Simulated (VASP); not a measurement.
# K3Rb (Fm-3m) in VASP: single point with PBEsol

Aim: the single point of K3Rb with PBEsol.

Everything below comes from runs of VASP 6.6.1. Logs are shortened: lines on timing, memory, paths and dates and some standing lists are left out, and cuts for length are marked.

### 1 The cell of the first run

It takes space group Fm-3m (No. 225, cubic). Conventional cell: a = 10.904 Å, b = 10.904 Å, c = 10.904 Å, α = 90.00°, β = 90.00°, γ = 90.00°.

### 2 Single point, PBEsol

File INCAR:

```
ALGO     = Normal         # electronic algorithm
EDIFF    = 1E-6           # SCF threshold, eV
ENCUT    = 500            # plane-wave cutoff, eV
GGA      = PS             # functional
GGA_COMPAT= F            
ISIF     = 2              # what is computed and relaxed
ISMEAR   = -1             # smearing method
LASPH    = T              # aspherical terms in the spheres
LCHARG   = F              # write CHGCAR
LREAL    = F              # projectors in reciprocal space
LWAVE    = F              # write WAVECAR
NBANDS   = 26             # bands
NELM     = 120            # most SCF steps
PREC     = Accurate       # precision mode
SIGMA    = 0.1            # smearing width, eV
```

File KPOINTS:

```
k-points
0
Gamma
  4 4 4
```

File POSCAR:

```
K3Rb
1.0
    7.7104400000      0.0000000000      0.0000000000
    3.8552200000      6.6774369144      0.0000000000
    3.8552200000      2.2258123048      6.2955478974
K Rb
3 1
Direct
    0.2500000000      0.2500000000      0.2500000000
    0.7500000000      0.7500000000      0.7500000000
    0.5000000000      0.5000000000      0.5000000000
    0.0000000000      0.0000000000      0.0000000000
```

Potentials or basis: VASP PAW PBE potentials, release 64 (K_sv, Rb_sv).

Run with:

```bash
> cat potpaw_PBE.64/K_sv/POTCAR potpaw_PBE.64/Rb_sv/POTCAR > POTCAR
> mpirun -np 1 vasp_std > vasp.out
```

OUTCAR:

```text
EDIFF = 1E-6
   ENCUT = 500
   GGA = PS
   ISIF = 2
   ISMEAR = -1
   LASPH = T
   LREAL = F
   NELM = 120
   PREC = Accurate

 ion  position               nearest neighbor table
   1  0.250  0.250  0.250-   4 4.72   4 4.72   4 4.72   4 4.72
   2  0.750  0.750  0.750-   4 4.72   4 4.72   4 4.72   4 4.72
   3  0.500  0.500  0.500-
   4  0.000  0.000  0.000-   2 4.72   1 4.72   2 4.72   1 4.72   2 4.72   1 4.72   1 4.72   2 4.72

  LATTYP: Found a face centered cubic cell.
 ALAT       =    10.9042088199

  Lattice vectors:

 A1 = (   7.7104400000,   0.0000000000,   0.0000000000)
 A2 = (   3.8552200000,   6.6774369144,   0.0000000000)
 A3 = (   3.8552200000,   2.2258123048,   6.2955478974)

Analysis of symmetry for initial positions (statically):
=====================================================================
 Subroutine PRICEL returns:
 Original cell was already a primitive cell.

 Routine SETGRP: Setting up the symmetry group for a
 face centered cubic supercell.

 Subroutine GETGRP returns: Found 48 space group operations
 (whereof 48 operations were pure point group operations)
 out of a pool of 48 trial point group operations.

The static configuration has the point symmetry O_h .

Analysis of symmetry for dynamics (positions and initial velocities):
=====================================================================
 Subroutine PRICEL returns:
 Original cell was already a primitive cell.

 Routine SETGRP: Setting up the symmetry group for a
 face centered cubic supercell.

 Subroutine GETGRP returns: Found 48 space group operations
 (whereof 48 operations were pure point group operations)
 out of a pool of 48 trial point group operations.

The dynamic configuration has the point symmetry O_h .

 Subroutine INISYM returns: Found 48 space group operations
 (whereof 48 operations are pure point group operations),
 and found     1 'primitive' translations

----------------------------------------------------------------------------------------

                                     Primitive cell

  volume of cell :     324.1324

  direct lattice vectors                    reciprocal lattice vectors
     7.710440000  0.000000000  0.000000000     0.129694285 -0.074879030 -0.052947470
     3.855220000  6.677436914  0.000000000     0.000000000  0.149758060 -0.052947470
[... 68 lines left out ...]
   LSORBIT =      F    spin-orbit coupling
   LASPH  =      T    aspherical Exc in radial PAW
   ENCUT  =  500.0 eV  36.75 Ry    6.06 a.u.  14.06 14.06 14.06*2*pi/ulx,y,z
   NELM   =    120;   NELMIN=  2; NELMDL= -5     # of ELM steps
   EDIFF  = 0.1E-05   stopping-criterion for ELM
   LREAL  =      F    real-space projection
   EDIFFG = 0.1E-04   stopping-criterion for IOM
   NSW    =      0    number of steps for IOM
   IBRION =     -1    ionic relax: 0-MD 1-quasi-New 2-CG
   NFREE  =      0    steps in history (QN), initial steepest desc. (CG)
   ISIF   =      2    stress and relaxation
   ISYM   =      2    0-nonsym 1-usesym 2-fastsym
   POTIM  = 0.5000    time-step for ionic-motion
   TEBEG  =    0.0;   TEEND  =   0.0 temperature during run
   PSTRESS=    0.0 pullay stress
   NELECT =      36.0000    total number of electrons
   NUPDOWN=      -1.0000    fix difference up-down
   EMIN   =  10.00;   EMAX   =-10.00  energy-range for DOS
   EFERMI =   0.00;   METHOD = LEGACY
   ISMEAR =    -1;   SIGMA  =   0.10  broadening in eV -4-tet -1-fermi 0-gaus
   EFERMI_NEDOS =   21; number of points for ismear=-14 and -15
   IALGO  =     38    algorithm
   IMIX   =      4    mixing-type and parameters
     AMIX     =   0.40;   BMIX     =  1.00
     AMIX_MAG =   1.60;   BMIX_MAG =  1.00
  volume/ion in A,a.u.               =      81.03       546.84
  Fermi-wavevector in a.u.,A,eV,Ry     =   0.786928  1.487078  8.425479  0.619255
  Thomas-Fermi vector in A             =   1.891565
   LORBIT       =      0    0 simple, 1 ext, 2 COOP (PROOUT), +10 PAW based schemes
   GGA     = PS    functional components
   LHFCALC =     F    Hartree Fock is set to
   AEXX    =    0.0000 exact exchange contribution
   IVDW    =     0    specifies the selected vdW correction
   LEPSILON=     F    determine dielectric tensor
   LRPA    =     F    only Hartree local field effects (RPA)
 non-spin polarized calculation
  energy-cutoff  :      500.00
  volume of cell :      324.13
 maximum number of plane-waves:      8291
   NGX = 29   NGY = 29   NGZ = 29

 number of electron      35.9999995 magnetization

 Free energy of the ion-electron system (eV)
  ---------------------------------------------------
  ext. energy  EPLUGINS =         0.00000000
  ---------------------------------------------------
  free energy    TOTEN  =        -4.44928138 eV

  energy without entropy =       -4.34007306  energy(sigma->0) =       -4.39467722

 E-fermi :  -0.2393     XC(G=0):  -5.5508

 val. band max:       -0.2606798417   @ k =  -0.2500   0.2500  -0.0000
 cond. band min:      -0.2386792860   @ k =  -0.2500   0.2500  -0.0000
 fundamental gap:      0.0220005556
 Fermi energy:        -0.2392575020

 k-point     1 :       0.0000    0.0000    0.0000
  band No.  band energies     occupation
      1     -32.2902      2.00000
      2     -32.2898      2.00000
      3     -32.2484      2.00000
      4     -28.9948      2.00000
      5     -15.8322      2.00000
      6     -15.8322      2.00000
[... 221 lines left out ...]
     25       2.7842      0.00000
     26       2.9701      0.00000

------------------------ aborting loop because EDIFF is reached ----------------------------------------

  FORCE on cell =-STRESS in cart. coord.  units (eV):
  Direction    XX          YY          ZZ          XY          YZ          ZX
  --------------------------------------------------------------------------------------
  -------------------------------------------------------------------------------------
  Total       -0.4842725     -0.4842725     -0.4842725      0.0000000      0.0000000     -0.0000000
  in kB       -2.3937453     -2.3937453     -2.3937453      0.0000000      0.0000000     -0.0000000
  external PRESSURE =      -2.3937453 kB  Pullay stress =       0.0000000 kB

 VOLUME and BASIS-vectors are now :
 -----------------------------------------------------------------------------
  energy-cutoff  :      500.00
  volume of cell :      324.13
      direct lattice vectors                 reciprocal lattice vectors
     7.710440000  0.000000000  0.000000000     0.129694285 -0.074879030 -0.052947470
     3.855220000  6.677436914  0.000000000     0.000000000  0.149758060 -0.052947470
     3.855220000  2.225812305  6.295547897     0.000000000  0.000000000  0.158842410

 POSITION                                       TOTAL-FORCE (eV/Angst)
 -----------------------------------------------------------------------------------
      3.85522      2.22581      1.57389        -0.000000     -0.000000     -0.000000
     11.56566      6.67744      4.72166         0.000000      0.000000      0.000000
      7.71044      4.45162      3.14777         0.000000      0.000000     -0.000000
      0.00000      0.00000      0.00000         0.000000      0.000000     -0.000000
 -----------------------------------------------------------------------------------
    total drift:                                0.000000      0.000000     -0.000000

  FREE ENERGIE OF THE ION-ELECTRON SYSTEM (eV)
  ---------------------------------------------------
  free  energy   TOTEN  =        -4.4492813831 eV

  energy  without entropy=       -4.3400730623  energy(sigma->0) =       -4.39467722
```

It took 62 s on 1 thread of Intel Xeon 8481C, shared host; peak memory 0.43 GiB.

Results:

| Quantity | Value |
| --- | --- |
| Free energy | -4.4493 eV |
| Pressure | -0.2 GPa |
| Band gap on the k mesh | zero (bands 18 and 19 overlap by 1.64 eV) |

Levels at points of the mesh, in eV from the Fermi level:
```
           k point  band 16  band 17  band 18  band 19  band 20  band 21
(0.00, 0.00, 0.00)   -12.85    -2.03     1.32     1.32     1.32     1.53
(0.50, 0.00, 0.00)   -12.85    -0.98    -0.95     1.12     1.12     1.32
(0.50, 0.50, 0.00)   -12.85    -0.65    -0.62     0.35     0.47     0.71
```

Caveat: the PAW data sets were made with another functional, which shifts forces and pressure a little.

The gap in the log of VASP goes by the Fermi energy; the results here count the filled bands.